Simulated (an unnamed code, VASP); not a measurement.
# Cross-check of Te2Pd (Merenskyite) between VASP and the unnamed code, part 2 of 2

Wanted: the spread between two codes on one cell, functional and k mesh.  The cell comes out of the VASP series on this material, whose earlier steps may have relaxed, scaled or displaced it; both programs get it as it stands.

VASP 6.6.1 and the unnamed code.

So far: Starting point; VASP: relaxation of cell and atoms, PBEsol with D3(BJ).

## 3. The unnamed code: relaxation of cell and atoms, PBEsol with D3(BJ)

Level of this step: the unnamed code beside VASP: Kohn-Sham DFT, plane waves, PBEsol with D3(BJ) (unnamed code).

The unnamed code runs on its default PAW (the set named soft_2) files.

The same cell, functional, mesh and smearing now go to the unnamed code, which takes its cutoff from its data sets.

Contents of input.yaml:

```yaml
crystal:
  lattice:
    - [3.989966206, 0.0, 0.0]
    - [-1.994983103, 3.4554120947, 0.0]
    - [0.0, 0.0, 4.9528637285]
  atoms:
    - { symbol: Te, position: [0.6666666667, 0.3333333333, 0.7260174282] }
    - { symbol: Te, position: [0.3333333333, 0.6666666667, 0.2739825718] }
    - { symbol: Pd, position: [0.0, 0.0, 0.0] }
hamiltonian:
  xc: pbesol
  pseudopotentials: { kind: paw }
  dispersion: d3bj
kpoints:
  mp_grid: { grid: [10, 10, 8] }
scf:
  occupations: { method: methfessel_paxton, width: 0.15 }
relax:
  f_tol: 0.01
  max_steps: 60
  cell: { stress_tol: 0.05 }
output:
  forces: true
  stress: true
  write_density: true
  write_potential: true
  elf: true
  volumetric_format: npy
```

Run with:

```sh
$ dft run input.yaml --threads 4 --pin off --max-ram 9216MiB --backend cpu --events-out ev --progress --plain --runs-dir out
```

Numbers of over 12 decimals in the logs are rounded to 6 here.

Log:

```text
Engine: dft, aarch64-unknown-linux-gnu
Pseudopotentials: kind: paw
Pseudopotential: Te, paw, valence charge 16, recommended cutoff 420 eV (normal), Te.paw
Pseudopotential: Pd, paw, valence charge 18, recommended cutoff 420 eV (normal), Pd.paw
Functional definition: PBEsol
  exchange = pbesol_x
  correlation = pbesol_c
Crystal: 3 atoms, lattice volume = 68.285 Å³
Basis set: ecut = 420 eV, 1373 PW (Γ), exchange–correlation on 54×54×72 points (8 copies of the dense FFT grid, shifted against one another)
Bands: 30, of which v1, the nominal top of the filled ones, is band 25 counted from 1 (24 counted from 0)
Symmetry: 12 space group operations
Space group: P-3m1 (ITA 164), of the structure as read, at distance tolerance 4.1e-5 Å
k-points: 94 of 800
Non-local potential: Te, projectors of the file, l = 0: 2, l = 1: 2, l = 2: 2, l = 3: 2
Non-local potential: Pd, projectors of the file, l = 0: 2, l = 1: 2, l = 2: 2, l = 3: 1
PAW form: soft (Blöchl's): semilocal exchange-correlation on the pseudo side does not see the compensation charge
PAW frozen core: Te, regenerated for the run's functional, and the local potential with it (the file was generated under x = pbe(κ = 0.804, μ = 0.219515), c = pbe(β = 0.066725))
PAW frozen core: Pd, regenerated for the run's functional, and the local potential with it (the file was generated under x = pbe(κ = 0.804, μ = 0.219515), c = pbe(β = 0.066725))
PAW one-centre angular grid: Te, 590 points (default); XC on 64 Gauss nodes
PAW one-centre angular grid: Pd, 590 points (default); XC on 64 Gauss nodes
Initial density: superposition of atomic densities (neutral atoms: chi_scale 0, normalization atom), corrected by the library's trained network
Initial wavefunctions: pseudopotential atomic-orbital guess
Functional: x = pbesol(κ = 0.804, μ = 0.123457), c = pbesol(β = 0.046)
SCF iter   1: F=—  HF=-20712.344609 eV  |F-HF|=—  |Δ(HF+E_count)|=         —  Δρ=7.26e-3  dr2=4.39e-2  ethr=1.77e-3  ⟨swp⟩=6.0  Hψ=11913  notcnv=0
preconditioner: auto → Kerker (q_TF=auto, 2.590 Å⁻¹)  [metal: Δε(μ)=0.009 eV  Ē_g=9.052 eV  σ=0.150 eV  W_gap=0.05  n_scr=22 (ndim 8)  ℏωp=21.1 eV  f_vac=0.006  D(μ)=1.82/eV (n_scr^D=8)]
SCF iter   2: F=—  HF=-20712.337985 eV  |F-HF|=—  |Δ(HF+E_count)|=   6.62e-3  S|Δr|=    0.00e0  Δρ=2.76e-3  dr2=7.53e-3  ethr=8.78e-5  ⟨swp⟩=1.4  Hψ=3739  notcnv=0
SCF iter   3: F=—  HF=-20712.337021 eV  |F-HF|=—  |Δ(HF+E_count)|=   9.65e-4  S|Δr|=    0.00e0  Δρ=7.00e-4  dr2=4.66e-4  ethr=1.51e-5  ⟨swp⟩=2.3  Hψ=3436  notcnv=0  defer=3
SCF iter   4: F=—  HF=-20712.337016 eV  |F-HF|=—  |Δ(HF+E_count)|=   4.76e-6  S|Δr|=    0.00e0  Δρ=1.59e-4  dr2=3.46e-5  ethr=9.32e-7  ⟨swp⟩=2.1  Hψ=4202  notcnv=0  defer=3
SCF iter   5: F=—  HF=-20712.337020 eV  |F-HF|=—  |Δ(HF+E_count)|=   4.14e-6  S|Δr|=    0.00e0  Δρ=5.51e-5  dr2=3.42e-6  ethr=6.91e-8  ⟨swp⟩=2.0  Hψ=3497  notcnv=0  defer=3
SCF iter   6: F=—  HF=-20712.337020 eV  |F-HF|=—  |Δ(HF+E_count)|=   7.24e-8  S|Δr|=    0.00e0  Δρ=1.66e-5  dr2=2.13e-7  ethr=6.85e-9  ⟨swp⟩=2.0  Hψ=3638  notcnv=0  defer=3
SCF iter   7: F=-20712.337020 eV  HF=-20712.337020 eV  |F-HF|=1.21e-8  |Δ(HF+E_count)|=   3.86e-8  S|Δr|=    0.00e0  Δρ=4.96e-6  dr2=2.97e-8  ethr=2.00e-10  ⟨swp⟩=8.9  Hψ=17261  notcnv=0
SCF 1 converged in 7 iterations: F = -20712.337020 eV  dr2 = 2.97e-8
  greatest PAW one-centre occupation: 0.999 electrons in one spin orbital (limit 2), on the Pd atom at site 2 (counted from 0), in its partial waves of l = 0
relax step   1: F+E_penalty+E_count = -20712.33701992 eV  Δ(F+E_penalty+E_count) = +0.000e0 eV  max|allowed force component| = 3.805e-3 eV/Å  Δτ_max = 0.0000 Å  P = +0.026 GPa  Ω = 68.285 Å³  (7 SCF iters, dr2 threshold 1.00e-7 eV, accepted)
Initial density: handed on by an earlier stage of this run
Initial wavefunctions: pseudopotential atomic-orbital guess (no wavefunctions were taken with the density)
iter 1 solved again at ethr=3.72e-8 eV; its pass at ethr=3.10e-3 eV (dr2=1.86e-5 eV) is discarded
SCF iter   1: F=—  HF=-20712.337018 eV  |F-HF|=—  |Δ(HF+E_count)|=         —  Δρ=4.94e-6  dr2=2.94e-8  ethr=3.72e-8  ⟨swp⟩=4.2  Hψ=20047  notcnv=0
preconditioner: auto → Kerker (q_TF=auto, 2.590 Å⁻¹)  [metal: Δε(μ)=0.006 eV  Ē_g=9.079 eV  σ=0.150 eV  W_gap=0.03  n_scr=22 (ndim 8)  ℏωp=21.1 eV  f_vac=0.003  D(μ)=1.82/eV (n_scr^D=8)]
SCF iter   2: F=—  HF=-20712.337020 eV  |F-HF|=—  |Δ(HF+E_count)|=   1.92e-6  S|Δr|=    0.00e0  Δρ=3.43e-6  dr2=1.67e-8  ethr=5.88e-11  ⟨swp⟩=2.0  Hψ=4554  notcnv=0
SCF iter   3: F=—  HF=-20712.337020 eV  |F-HF|=—  |Δ(HF+E_count)|=   2.11e-9  S|Δr|=    0.00e0  Δρ=1.07e-6  dr2=1.87e-9  ethr=3.34e-11  ⟨swp⟩=1.9  Hψ=3197  notcnv=0
SCF iter   4: F=—  HF=-20712.337020 eV  |F-HF|=—  |Δ(HF+E_count)|=  1.38e-10  S|Δr|=    0.00e0  Δρ=3.79e-7  dr2=1.61e-10  ethr=3.75e-12  ⟨swp⟩=2.0  Hψ=3797  notcnv=0
SCF iter   5: F=—  HF=-20712.337020 eV  |F-HF|=—  |Δ(HF+E_count)|=  7.28e-12  S|Δr|=    0.00e0  Δρ=1.56e-7  dr2=3.15e-11  ethr=1.00e-12  ⟨swp⟩=6.7  Hψ=13004  notcnv=0
SCF iter   6: F=-20712.337020 eV  HF=-20712.337020 eV  |F-HF|=3.64e-12  |Δ(HF+E_count)|=    0.00e0  S|Δr|=    0.00e0  Δρ=3.45e-8  dr2=9.49e-13  ethr=1.00e-12  ⟨swp⟩=6.0  Hψ=11727  notcnv=0
SCF 2 converged in 6 iterations: F = -20712.337020 eV  dr2 = 9.49e-13
relax step   2: F+E_penalty+E_count = -20712.33701993 eV  Δ(F+E_penalty+E_count) = -7.287e-9 eV  max|allowed force component| = 3.808e-3 eV/Å  Δτ_max = 0.0000 Å  P = +0.026 GPa  Ω = 68.285 Å³  stress off target by 3.42e-2 GPa  SCF on the basis re-selected at this cell (its energy is not comparable with the rows above)  (6 SCF iters)
basis re-selected at this cell: Δ(F+E_penalty+E_count) = -7.287e-9 eV, ΔP = -0.000 GPa vs the last step (what re-selecting the basis moved, of the pressure what is left beyond the Pulay correction that the steps carried, after the strain that the cell walked since its last selection, with what the two solves' SCF thresholds leave and, on support functions, any second-order correction that the steps lacked; it is no m [...]
SCF converged after 6 iterations
Stability not checked: this state was not tested for a lower state beside it, because cold or Methfessel-Paxton smearing, or corrected tetrahedra, fill the levels in a way that the test cannot read (fill_not_monotonic; see scf.lower_state_search)
Free energy (F): -20712.337020 eV
Harris-Foulkes:  -20712.337020 eV  (|F-HF|=3.64e-12)
Internal energy: -20712.334523 eV  (E = F + TS)
E sigma→0 (E₀):  -20712.336396 eV
Entropy (-TS):   -0.002497 eV (-0.832 meV/atom)
Fermi energy:    13.993560 eV
--- Per-component energies (eV) ---
  E_band       = -633.362948
  E_kinetic    = 879.761776
  E_local      = -4451.149573  (includes V_loc(G=0)·N_el)
  E_nonlocal   = -396.852513
  E_hartree    = 2424.412448
  E_xc         = -417.146855
  E_vxc        = -423.161839  (∫ρ·V_xc dr)
  E_paw        = -12854.741761  (= ΣΔE_a)
  E_vpaw       = -1090.785569  (= ΣTr[D̂ρ^β])
  E_aug_tail   = -0.000178  (compensation charges beyond the density's cutoff)
  E_ewald      = -5896.067749
  E_disp       = -1.602272  (pairwise vdW)
  E_core_change = 1.052154  (= ΣΔE_core)
  E_smearing   = -0.002497  (= −TS)
  E_closure    = -0.000000  (closes the sum)
  Σ components = -20712.337020   (vs F -20712.337020, Δ=0.00e0)
--- Forces (eV/Å), atoms counted from 1 ---
  atom   1  Te     0.00000000    -0.00000000     0.00380802
  atom   2  Te     0.00000000     0.00000000    -0.00380802
  atom   3  Pd     0.00000000     0.00000000     0.00000000
  max |Σ_I F_I| component: 5.26e-31 eV/Å
--- Stress (GPa, compression-positive) ---
        0.034165       0.000000      -0.000000
        0.000000       0.034165       0.000000
       -0.000000       0.000000       0.010444
  P = ⅓ Tr σ = 0.0263 GPa (0.263 kbar)
--- Band table (eV; the first three rows and the last of 94) ---
  k-point 0: bands = [... 21 lower, 11.5738, 13.9736, 13.9736, 14.5038, 14.5038, 15.9517, 17.0228, 19.4179, ... 1 higher]
  k-point 1: bands = [... 21 lower, 11.5974, 13.6623, 13.6623, 14.8660, 14.8660, 15.6418, 17.0524, 19.6893, ... 1 higher]
  k-point 2: bands = [... 21 lower, 11.6782, 13.2601, 13.2601, 14.7863, 15.4140, 15.4140, 17.4560, 19.9983, ... 1 higher]
  k-point 93: bands = [... 21 lower, 10.5146, 10.7324, 11.2503, 11.4335, 16.8311, 16.8710, 20.6951, 21.1830, ... 1 higher]
--- Relaxed structure (1 steps of the walk, 1 accepted, 1 SCFs on fresh bases) ---
  F+E_penalty+E_count = -20712.33701993 eV   max|allowed force component| = 3.808e-3 eV/Å   (the final SCF, on the basis selected at the relaxed cell)
  cell:  # Å, volume = 68.2850 Å³
    - [3.989966, 0.0, 0.0]
    - [-1.994983, 3.455412, 0.0]
    - [0.0, 0.0, 4.9528637285]
  atoms:
    - { symbol: Te, position: [0.666667, 0.333333, 0.7260174282] }
    - { symbol: Te, position: [0.333333, 0.666667, 0.2739825718] }
    - { symbol: Pd, position: [0.0, 0.0, 0.0] }
```

Run time: 5 s. Hardware: 4 threads of Arm Neoverse V2, shared host; peak memory 0.48 GiB; 19 s of CPU time.

## 4. Differences

Known differences besides the PAW data sets themselves: both relaxations stop at a tolerance, which leaves soft axes loose, and VASP keeps its plane-wave basis; the data sets hold 50 valence electrons in the unnamed code (default PAW (the set named soft_2) files) and 22 in VASP; the cutoff is 420 eV in the unnamed code and 450 eV in VASP; the unnamed code makes its cores anew for this functional, VASP keeps those of its PBE data sets; VASP leaves aspherical gradient terms in its spheres out (LASPH is not set), the unnamed code keeps them; the unnamed code adds a Pulay correction to the stress that steers its cell, VASP none. Total energies have different zeros and are not compared.

The two programs side by side:

```tsv
quantity	unnamed code	VASP	difference
volume (Å³)	68.29	68.30	-0.02 %
edge a after relaxation, in the typed setting (Å)	3.990	3.990	-0.01 %
edge c after relaxation, in the typed setting (Å)	4.953	4.953	+0.00 %
```

The walks stopped with 0.03 GPa left in the unnamed code and 0.00 GPa in VASP; each walk ends within a tolerance, so the volume difference is uncertain by about these residues over the bulk modulus, most in soft cells.

## 5. Results

```yaml
difference_in_volume_relaxation_of_cell_and_atoms_pbesol_with_d3_bj: -0.015 %
```

The difference in volume is -0.015 % (relaxation of cell and atoms, PBEsol with D3(BJ)), within the 1.2 % picked in this series as the mark of a large difference, as far as the stopping tolerances let one tell. Differences of this kind measure data sets and numerical settings, not the functional's error against experiment.

[Lines on the potential files, build, host, timing and source positions are cut from VASP's logs without a mark.]

[Logs are printed without paths, hosts, clocks, repeated set-up lines and the standing remarks that a program may print on its own settings, such as how far it seeks lower states.]

[Hosts, paths, dates, database ids (printed as entryN), source tags and the programs' standing remarks are cut or masked in the printed files.]
